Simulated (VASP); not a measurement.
**LaMnO3: magnetic orders**

Aim: compare collinear orders of LaMnO3. The start is a cell from a database of measured crystal structures.

Calculated with VASP 6.6.1; PBE, DFT+U (Mn d 4 eV), spin-polarised, from parallel moments; plane waves and PAW (La, Mn_pv, O), in the first sound run; inputs show where later runs differ.

### Step 1. Starting point

Symmetry: R-3c, No. 167, trigonal system. The conventional cell has a = 5.501 Å, b = 5.501 Å, c = 13.276 Å, α = 90.00°, β = 90.00°, γ = 120.00°. Nearest to La lie 12 O at 2.44 to 3.06 Å. Nearest to Mn lie 6 O at 1.96 Å. Nearest to O lie 2 Mn at 1.96 Å and 4 La at 2.44 to 3.06 Å. Farther neighbours and most contacts between anions are not listed.

Coordinates:

```cif
data_structure
_symmetry_space_group_name_H-M 'R-3c:H'
_symmetry_Int_Tables_number 167
_cell_length_a 5.5008
_cell_length_b 5.5008
_cell_length_c 13.2760
_cell_angle_alpha 90.000
_cell_angle_beta 90.000
_cell_angle_gamma 120.000
_cell_volume 347.90
loop_
_atom_site_label
_atom_site_type_symbol
_atom_site_symmetry_multiplicity
_atom_site_Wyckoff_symbol
_atom_site_fract_x
_atom_site_fract_y
_atom_site_fract_z
_atom_site_occupancy
La1 La 6 a 0.33333 0.66667 0.41667 1
Mn1 Mn 6 b 0.00000 0.00000 0.00000 1
O1 O 18 e 0.55670 0.00000 0.25000 1
```

### Step 2. Magnetic order, 10 atoms, start order ferro

Each run starts from other signs of the moments at the same geometry and cutoff; gentle mixing helps it keep them. Any wave vector in a name is a fraction of the reciprocal vectors of the first cell as typed.

INCAR

```
SYSTEM = LaMnO3
PREC = Normal
ENCUT = 480
EDIFF = 1E-06
NELM = 150
ISMEAR = -1
SIGMA = 0.05
LREAL = .FALSE.
ALGO = Normal
GGA = PE
NBANDS = 52
ISPIN = 2
MAGMOM = 0 0 4.5 4.5 0 0 0 0 0 0
LDAU = .TRUE.
LDAUTYPE = 2
LDAUL = -1 2 -1
LDAUU = 0 4 0
LDAUJ = 0 0 0
LDAUPRINT = 1
LASPH = .TRUE.
LMAXMIX = 6
AMIX = 0.2
BMIX = 1E-04
AMIX_MAG = 0.8
BMIX_MAG = 1E-04
LORBIT = 11
LWAVE = .FALSE.
LCHARG = .TRUE.
KPAR = 4
```

POSCAR

```
LaMnO3
1.0
    2.7504000000      1.5879441804      4.4253333333
   -2.7504000000      1.5879441804      4.4253333333
    0.0000000000     -3.1758883608      4.4253333333
La Mn O
2 2 6
Direct
    0.7500000000      0.7500000000      0.7500000000
    0.2500000000      0.2500000000      0.2500000000
    0.0000000000      0.0000000000      0.0000000000
    0.5000000000      0.5000000000      0.5000000000
    0.8067000000      0.6933000000      0.2500000000
    0.2500000000      0.8067000000      0.6933000000
    0.6933000000      0.2500000000      0.8067000000
    0.1933000000      0.3067000000      0.7500000000
    0.7500000000      0.1933000000      0.3067000000
    0.3067000000      0.7500000000      0.1933000000
```

KPOINTS

```
Automatic mesh
0
Gamma
8 8 8
0 0 0
```

PAW data sets: La, Mn_pv and O (PBE family, release 64).

The run is started by

```sh
mpirun -np 4 vasp_std
```

Output:

```text
[banner, memory and clock lines left out]
running    4 mpi-ranks, on    1 nodes
 distrk:  each k-point on    1 cores,    4 groups
 distr:  one band on    1 cores,    1 groups

 POSCAR found type information on POSCAR LaMnO
 POSCAR found :  3 types and      10 ions
 LDA part: xc-table for (Slater+PW92), standard interpolation
 POSCAR, INCAR and KPOINTS ok, starting setup
 FFT: planning ... GRIDC
 FFT: planning ... GRID_SOFT
 FFT: planning ... GRID
 WAVECAR not read
 entering main loop
       N       E                     dE             d eps       ncg     rms          rms(c)
DAV:   1     0.108375755854E+04    0.10838E+04   -0.36679E+04 16672   0.242E+03
DAV:   2     0.224191461977E+03   -0.85957E+03   -0.80343E+03 14488   0.532E+02
DAV:   3    -0.405268509247E+02   -0.26472E+03   -0.25467E+03 18900   0.244E+02
DAV:   4    -0.874913470523E+02   -0.46964E+02   -0.45543E+02 23132   0.100E+02
DAV:   5    -0.918666102163E+02   -0.43753E+01   -0.41521E+01 25268   0.297E+01    0.396E+01
DAV:   6    -0.793546678359E+02    0.12512E+02   -0.59003E+01 19360   0.444E+01    0.262E+01
DAV:   7    -0.795399204292E+02   -0.18525E+00   -0.22574E+01 24976   0.266E+01    0.238E+01
DAV:   8    -0.795743949270E+02   -0.34474E-01   -0.15763E+00 22136   0.859E+00    0.180E+01
DAV:   9    -0.795606592092E+02    0.13736E-01   -0.19809E-01 24540   0.386E+00    0.960E+00
DAV:  10    -0.795455574230E+02    0.15102E-01   -0.17005E-01 20480   0.319E+00    0.734E-01
DAV:  11    -0.795519153543E+02   -0.63579E-02   -0.21125E-02 24116   0.117E+00    0.319E-01
DAV:  12    -0.795519634567E+02   -0.48102E-04   -0.76969E-03 20544   0.483E-01    0.128E-01
DAV:  13    -0.795518827222E+02    0.80735E-04   -0.79461E-04 25048   0.212E-01    0.883E-02
DAV:  14    -0.795519011851E+02   -0.18463E-04   -0.15810E-04 21752   0.875E-02    0.368E-02
DAV:  15    -0.795519025460E+02   -0.13609E-05   -0.22762E-05 21616   0.294E-02    0.127E-02
DAV:  16    -0.795519010643E+02    0.14817E-05   -0.35508E-06 14040   0.190E-02    0.121E-02
DAV:  17    -0.795519002566E+02    0.80773E-06   -0.21396E-06 11024   0.131E-02
   1 F= -.79551900E+02 E0= -.79547962E+02  d E =-.787565E-02  mag=     8.0000
```

Elapsed: 95 s, on 4 MPI ranks of Intel Xeon 6975P-C (Granite Rapids), shared host; peak memory 2.3 GiB; 6.3 min of CPU time.

The logs omit lines about the potential files and the build; timing stands in the text.

From OUTCAR (step 2):

```text
ion  position               nearest neighbor table
   1  0.750  0.750  0.750-   8 2.44   9 2.44  10 2.44   7 2.74   6 2.74   7 2.74   6 2.74   5 2.74
                             5 2.74   4 3.32   3 3.32   3 3.36   4 3.36   3 3.36   4 3.36   3 3.36
   2  0.250  0.250  0.250-   5 2.44   6 2.44   7 2.44   9 2.74  10 2.74  10 2.74   9 2.74   8 2.74
                             8 2.74   4 3.32   3 3.32   4 3.36   3 3.36   4 3.36   3 3.36   4 3.36
   3  0.000  0.000  0.000-   7 1.96  10 1.96   9 1.96   6 1.96   5 1.96   8 1.96   1 3.32   2 3.32
                             1 3.36   1 3.36   2 3.36   2 3.36   1 3.36   2 3.36
   4  0.500  0.500  0.500-   6 1.96   9 1.96   7 1.96  10 1.96   5 1.96   8 1.96   1 3.32   2 3.32
                             2 3.36   2 3.36   1 3.36   1 3.36   2 3.36   1 3.36
   5  0.807  0.693  0.250-   3 1.96   4 1.96   2 2.44   1 2.74   1 2.74
   6  0.250  0.807  0.693-   4 1.96   3 1.96   2 2.44   1 2.74   1 2.74
   7  0.693  0.250  0.807-   3 1.96   4 1.96   2 2.44   1 2.74   1 2.74
   8  0.193  0.307  0.750-   3 1.96   4 1.96   1 2.44   2 2.74   2 2.74
   9  0.750  0.193  0.307-   4 1.96   3 1.96   1 2.44   2 2.74   2 2.74
  10  0.307  0.750  0.193-   3 1.96   4 1.96   1 2.44   2 2.74   2 2.74

  LATTYP: Found a trigonal (rhomboedric) cell.
 ALAT       =     5.4470030284
 COS(alpha) =     0.4900747930

 Subroutine GETGRP returns: Found 12 space group operations
 (whereof  6 operations were pure point group operations)

The static configuration has the point symmetry S_6 .
 The point group associated with its full space group is D_3d.

 Found     65 irreducible k-points:

   k-points           NKPTS =     65   k-points in BZ     NKDIM =     65   number of bands    NBANDS=     52

   dimension x,y,z NGX =    30 NGY =   30 NGZ =   30
   dimension x,y,z NGXF=    60 NGYF=   60 NGZF=   60

   ENCUT  =  480.0 eV  35.28 Ry    5.94 a.u.   9.73  9.73  9.73*2*pi/ulx,y,z

   NELECT =      84.0000    total number of electrons

 k-points in reciprocal lattice and weights: Automatic mesh
   0.00000000  0.00000000  0.00000000       0.002
   0.12500000  0.00000000  0.00000000       0.012
   0.25000000  0.00000000  0.00000000       0.012
   0.37500000  0.00000000  0.00000000       0.012
   0.50000000  0.00000000  0.00000000       0.006
   0.12500000  0.12500000  0.00000000       0.012
   0.25000000  0.12500000  0.00000000       0.023
   0.37500000  0.12500000 -0.00000000       0.023
   0.50000000  0.12500000 -0.00000000       0.023
[...]
-0.37500000  0.50000000  0.37500000       0.012
   0.50000000  0.50000000  0.50000000       0.002

atom =   3  type =  2  l = 2

 onsite density matrix

spin component  1

  0.8913  0.0587 -0.0000  0.0673  0.0000
  0.0587  0.8361  0.0000 -0.0000  0.0673
 -0.0000  0.0000  0.9555 -0.0000  0.0000
  0.0673 -0.0000 -0.0000  0.8361 -0.0587
  0.0000  0.0673  0.0000 -0.0587  0.8913

spin component  2

  0.1038 -0.0328 -0.0000 -0.0561  0.0000
 -0.0328  0.1454 -0.0000 -0.0000 -0.0561
 -0.0000 -0.0000  0.0568  0.0000  0.0000
 -0.0561 -0.0000  0.0000  0.1454  0.0328
  0.0000 -0.0561  0.0000  0.0328  0.1038

 occupancies and eigenvectors

  o =  0.0564  v =  0.0000  0.0000  0.0000  0.0000  0.0000 -0.6968  0.0003 -0.0000 -0.5897  0.4084      0.0000  0.0000  0.0000  0.0000  0.0000  0.0000  0.0000  0.0000  0.0000  0.0000
  o =  0.0564  v =  0.0000  0.0000  0.0000  0.0000  0.0000  0.4084  0.5897 -0.0000  0.0003  0.6968      0.0000  0.0000  0.0000  0.0000  0.0000  0.0000  0.0000  0.0000  0.0000  0.0000
  o =  0.0568  v =  0.0000  0.0000  0.0000  0.0000  0.0000  0.0000  0.0000  1.0000 -0.0000  0.0000      0.0000  0.0000  0.0000  0.0000  0.0000  0.0000  0.0000  0.0000  0.0000  0.0000
  o =  0.1928  v =  0.0000  0.0000  0.0000  0.0000  0.0000 -0.5089  0.0000  0.0000  0.8077  0.2979      0.0000  0.0000  0.0000  0.0000  0.0000  0.0000  0.0000  0.0000  0.0000  0.0000
  o =  0.1928  v =  0.0000  0.0000  0.0000  0.0000  0.0000  0.2979 -0.8077  0.0000  0.0000  0.5089      0.0000  0.0000  0.0000  0.0000  0.0000  0.0000  0.0000  0.0000  0.0000  0.0000
  o =  0.7702  v =  0.4471 -0.0000  0.0000 -0.8048 -0.3903  0.0000  0.0000  0.0000  0.0000  0.0000      0.0000  0.0000  0.0000  0.0000  0.0000  0.0000  0.0000  0.0000  0.0000  0.0000
  o =  0.7702  v =  0.3903 -0.8048 -0.0000  0.0000  0.4471  0.0000  0.0000  0.0000  0.0000  0.0000      0.0000  0.0000  0.0000  0.0000  0.0000  0.0000  0.0000  0.0000  0.0000  0.0000
  o =  0.9555  v =  0.0000 -0.0000  1.0000  0.0000 -0.0000  0.0000  0.0000  0.0000  0.0000  0.0000      0.0000  0.0000  0.0000  0.0000  0.0000  0.0000  0.0000  0.0000  0.0000  0.0000
  o =  0.9571  v =  0.6063  0.0000 -0.0000  0.5935 -0.5293  0.0000  0.0000  0.0000  0.0000  0.0000      0.0000  0.0000  0.0000  0.0000  0.0000  0.0000  0.0000  0.0000  0.0000  0.0000
  o =  0.9571  v =  0.5293  0.5935  0.0000 -0.0000  0.6063  0.0000  0.0000  0.0000  0.0000  0.0000      0.0000  0.0000  0.0000  0.0000  0.0000  0.0000  0.0000  0.0000  0.0000  0.0000

atom =   4  type =  2  l = 2

 onsite density matrix

spin component  1

  0.8913 -0.0587 -0.0000  0.0673 -0.0000
 -0.0587  0.8361  0.0000  0.0000  0.0673
 -0.0000  0.0000  0.9555  0.0000  0.0000
  0.0673  0.0000  0.0000  0.8361  0.0587
 -0.0000  0.0673  0.0000  0.0587  0.8913

spin component  2

  0.1038  0.0328  0.0000 -0.0561 -0.0000
  0.0328  0.1454 -0.0000  0.0000 -0.0561
  0.0000 -0.0000  0.0568 -0.0000  0.0000
 -0.0561  0.0000 -0.0000  0.1454 -0.0328
 -0.0000 -0.0561  0.0000 -0.0328  0.1038

 occupancies and eigenvectors

  o =  0.0564  v =  0.0000  0.0000  0.0000  0.0000  0.0000 -0.6971  0.0002  0.0000 -0.5897 -0.4078      0.0000  0.0000  0.0000  0.0000  0.0000  0.0000  0.0000  0.0000  0.0000  0.0000
  o =  0.0564  v =  0.0000  0.0000  0.0000  0.0000  0.0000  0.4078 -0.5897  0.0000 -0.0002 -0.6971      0.0000  0.0000  0.0000  0.0000  0.0000  0.0000  0.0000  0.0000  0.0000  0.0000
  o =  0.0568  v =  0.0000  0.0000  0.0000  0.0000  0.0000 -0.0000  0.0000  1.0000  0.0000  0.0000      0.0000  0.0000  0.0000  0.0000  0.0000  0.0000  0.0000  0.0000  0.0000  0.0000
  o =  0.1928  v =  0.0000  0.0000  0.0000  0.0000  0.0000 -0.5089 -0.0000 -0.0000  0.8077 -0.2979      0.0000  0.0000  0.0000  0.0000  0.0000  0.0000  0.0000  0.0000  0.0000  0.0000
  o =  0.1928  v =  0.0000  0.0000  0.0000  0.0000  0.0000  0.2979  0.8077 -0.0000  0.0000 -0.5089      0.0000  0.0000  0.0000  0.0000  0.0000  0.0000  0.0000  0.0000  0.0000  0.0000
  o =  0.7702  v = -0.4471 -0.0000  0.0000  0.8048 -0.3903  0.0000  0.0000  0.0000  0.0000  0.0000      0.0000  0.0000  0.0000  0.0000  0.0000  0.0000  0.0000  0.0000  0.0000  0.0000
  o =  0.7702  v = -0.3903 -0.8048 -0.0000 -0.0000  0.4471  0.0000  0.0000  0.0000  0.0000  0.0000      0.0000  0.0000  0.0000  0.0000  0.0000  0.0000  0.0000  0.0000  0.0000  0.0000
  o =  0.9555  v = -0.0000 -0.0000  1.0000 -0.0000 -0.0000  0.0000  0.0000  0.0000  0.0000  0.0000      0.0000  0.0000  0.0000  0.0000  0.0000  0.0000  0.0000  0.0000  0.0000  0.0000
  o =  0.9571  v = -0.6063 -0.0000 -0.0000 -0.5935 -0.5293  0.0000  0.0000  0.0000  0.0000  0.0000      0.0000  0.0000  0.0000  0.0000  0.0000  0.0000  0.0000  0.0000  0.0000  0.0000
  o =  0.9571  v = -0.5293  0.5935  0.0000 -0.0000  0.6063  0.0000  0.0000  0.0000  0.0000  0.0000      0.0000  0.0000  0.0000  0.0000  0.0000  0.0000  0.0000  0.0000  0.0000  0.0000

 average (electrostatic) potential at core
       1 -94.4521       2 -94.4521       3 -66.2133       4 -66.2133       5 -66.4002
       6 -66.4002       7 -66.4002       8 -66.4002       9 -66.4002      10 -66.4002

 E-fermi :   9.2957

 spin component 1
 k-point     1 :       0.0000    0.0000    0.0000
  band No.  band energies     occupation
    ...
     42       6.8124      1.00000
     43       7.0018      1.00000
     44       7.1253      1.00000
     45       7.4807      1.00000
     46       7.4807      1.00000
     47      11.1503      0.00000
     48      11.1503      0.00000
     49      11.3673      0.00000
     50      11.3673      0.00000
     51      11.8107      0.00000
    ...

 k-point     2 :       0.1250    0.0000    0.0000
  band No.  band energies     occupation
    ...
     42       6.9588      1.00000
     43       7.0610      1.00000
     44       7.0866      1.00000
     45       7.6120      1.00000
     46       7.6814      1.00000
     47      10.9936      0.00000
     48      10.9941      0.00000
     49      11.4399      0.00000
     50      11.4442      0.00000
     51      11.8057      0.00000
    ...

 k-point     3 :       0.2500    0.0000    0.0000
  band No.  band energies     occupation
    ...
     42       6.8485      1.00000
     43       6.9316      1.00000
     44       7.0139      1.00000
     45       8.0884      1.00000
     46       8.2037      1.00000
     47      10.5949      0.00000
     48      10.6117      0.00000
     49      11.5898      0.00000
     50      11.6079      0.00000
     51      11.7923      0.00000
    ...

 k-point     4 :       0.3750    0.0000    0.0000
  band No.  band energies     occupation
    ...
     42       6.6444      1.00000
     43       6.7959      1.00000
     44       6.8633      1.00000
     45       8.7316      0.99999
     46       8.8356      0.99990
     47      10.0514      0.00000
     48      10.0966      0.00000
     49      11.6843      0.00000
     50      11.7265      0.00000
     51      11.7743      0.00000
    ...

 k-point     5 :       0.5000    0.0000    0.0000
  band No.  band energies     occupation
    ...
     40       6.3110      1.00000
     41       6.5444      1.00000
     42       6.5444      1.00000
     43       6.7397      1.00000
     44       6.7397      1.00000
     45       9.3884      0.13539
     46       9.3884      0.13539
     47       9.5102      0.01352
     48       9.5102      0.01352
     49      11.7309      0.00000
    ...

 k-point     6 :       0.1250    0.1250    0.0000
  band No.  band energies     occupation
    ...
     42       6.8946      1.00000
     43       7.0311      1.00000
     44       7.0484      1.00000
     45       7.4231      1.00000
     46       7.8874      1.00000
     47      10.7586      0.00000
     48      11.1456      0.00000
     49      11.4592      0.00000
     50      11.4642      0.00000
     51      11.7974      0.00000
    ...

  Total        8.4915404      8.4915404      7.8849881     -0.0000000      0.0000000      0.0000000
  in kB      117.3191023    117.3191024    108.9389777     -0.0000000      0.0000000      0.0000000
  external PRESSURE =     114.5257275 kB  Pullay stress =       0.0000000 kB

  energy-cutoff  :      480.00
  volume of cell :      115.97
      direct lattice vectors                 reciprocal lattice vectors
     2.750400000  1.587944180  4.425333333     0.181791739  0.104957510  0.075323893
    -2.750400000  1.587944180  4.425333333    -0.181791739  0.104957510  0.075323893
     0.000000000 -3.175888361  4.425333333     0.000000000 -0.209915019  0.075323893

 POSITION                                       TOTAL-FORCE (eV/Angst)
 -----------------------------------------------------------------------------------
      0.00000      0.00000      9.95700         0.000000      0.000000      0.000000
      0.00000      0.00000      3.31900         0.000000      0.000000      0.000000
      0.00000      0.00000      0.00000         0.000000      0.000000      0.000000
      0.00000      0.00000      6.63800         0.000000     -0.000000      0.000000
      0.31190      1.58794      7.74433         0.220209      0.000000     -0.000000
     -1.53115     -0.52386      7.74433        -0.110105      0.190707      0.000000
      1.21925     -1.06408      7.74433        -0.110105     -0.190707      0.000000
     -0.31190     -1.58794      5.53167        -0.220209     -0.000000     -0.000000
      1.53115      0.52386      5.53167         0.110105     -0.190707      0.000000
     -1.21925      1.06408      5.53167         0.110105      0.190707      0.000000
 -----------------------------------------------------------------------------------
    total drift:                               -0.000000      0.000000      0.000000

  FREE ENERGIE OF THE ION-ELECTRON SYSTEM (eV)
  ---------------------------------------------------
  free  energy   TOTEN  =       -79.5519002566 eV

  energy  without entropy=      -79.5440246109  energy(sigma->0) =      -79.54796243

 total charge
# of ion       s       p       d       f       tot
--------------------------------------------------
    1        2.010   5.703   0.582   0.216   8.511
    2        2.010   5.703   0.582   0.216   8.511
    3        0.309   6.380   4.935   0.000  11.625
    4        0.309   6.380   4.935   0.000  11.625
    5        1.570   3.484   0.000   0.000   5.054
    6        1.570   3.484   0.000   0.000   5.054
    7        1.570   3.484   0.000   0.000   5.054
    8        1.570   3.484   0.000   0.000   5.054
    9        1.570   3.484   0.000   0.000   5.054
   10        1.570   3.484   0.000   0.000   5.054
--------------------------------------------------
tot         14.056  45.072  11.035   0.432  70.595

 magnetization (x)
# of ion       s       p       d       f       tot
--------------------------------------------------
    1        0.001   0.001   0.014   0.008   0.024
    2        0.001   0.001   0.014   0.008   0.024
    3        0.024   0.034   3.849   0.000   3.908
    4        0.024   0.034   3.849   0.000   3.908
    5        0.007  -0.024   0.000   0.000  -0.017
    6        0.007  -0.024   0.000   0.000  -0.017
    7        0.007  -0.024   0.000   0.000  -0.017
    8        0.007  -0.024   0.000   0.000  -0.017
    9        0.007  -0.024   0.000   0.000  -0.017
   10        0.007  -0.024   0.000   0.000  -0.017
--------------------------------------------------
tot          0.090  -0.074   7.728   0.017   7.761

[... 6 further parts left out ...]
```

The magnetic state follows from one typed start and may not be the lowest.

Numbers from this step:

| Property | Result |
| --- | --- |
| electronic cycles | 17 |
| electrons | 84 |
| free energy (TOTEN) | -79.5519 eV |
| energy at zero smearing | -79.5480 eV |
| Fermi energy | 9.296 eV |
| moment of the cell, from the last line of the log | 8 μB |
| metallic | yes |

Spin moment in the PAW sphere by atom:

```csv
atom,spin moment in the PAW sphere (μB)
La1,0.02
La2,0.02
Mn3,3.91
Mn4,3.91
O5,-0.02
O6,-0.02
O7,-0.02
O8,-0.02
O9,-0.02
O10,-0.02
```

Force by atom:

| atom | x (eV/Å) | y (eV/Å) | z (eV/Å) | size |
| --- | --- | --- | --- | --- |
| La1 | 0.000 | 0.000 | 0.000 | 0.000 |
| La2 | 0.000 | 0.000 | 0.000 | 0.000 |
| Mn3 | 0.000 | 0.000 | 0.000 | 0.000 |
| Mn4 | 0.000 | 0.000 | 0.000 | 0.000 |
| O5 | 0.220 | 0.000 | 0.000 | 0.220 |
| O6 | -0.110 | 0.191 | 0.000 | 0.220 |
| O7 | -0.110 | -0.191 | 0.000 | 0.220 |
| O8 | -0.220 | 0.000 | 0.000 | 0.220 |
| O9 | 0.110 | -0.191 | 0.000 | 0.220 |
| O10 | 0.110 | 0.191 | 0.000 | 0.220 |

Spin density in the ac plane of the conventional cell at fractional y = 0.000, with atoms of La and Mn and O within 0.2 Å of it.

Ten even steps from '_' (0.0 e/Å³) to '@' (4.8 e/Å³), each cell a mean:
```
##--______________________..++
______________________________
______________________________
______________________________
______________________________
______________________________
______________________________
______________________________
______________________________
______________________________
..__________________________..
@@==______________________..##
##::______________________..++
______________________________
______________________________
______________________________
______________________________
______________________________
______________________________
______________________________
______________________________
______________________________
..__________________________..
@@==______________________::##
```
Columns run along a (5.5 Å), rows up along c (13.3 Å), edges of the conventional cell, whose origin can differ from the input's. Atoms in or near the plane, at fractional coordinates: La at (0.00, 0.75), La at (0.00, 0.25), Mn at (0.00, 0.00), Mn at (0.00, 0.50), O at (0.56, 0.25), O at (0.44, 0.75).

[end of part 1 of 4]

[Lines on the potential files, build, host, timing and source positions are cut from VASP's logs without a mark.]

[Logs are printed without paths, hosts, clocks, repeated set-up lines and the standing remarks that a program may print on its own settings, such as how far it seeks lower states.]

[Hosts, paths, dates, database ids (printed as entryN), source tags and the programs' standing remarks are cut or masked in the printed files.]

[Runs that stopped without an error message from VASP are left out.]

[In band tables of VASP the shares of atoms and orbitals are scaled to a sum of 1 inside the atoms' spheres.]
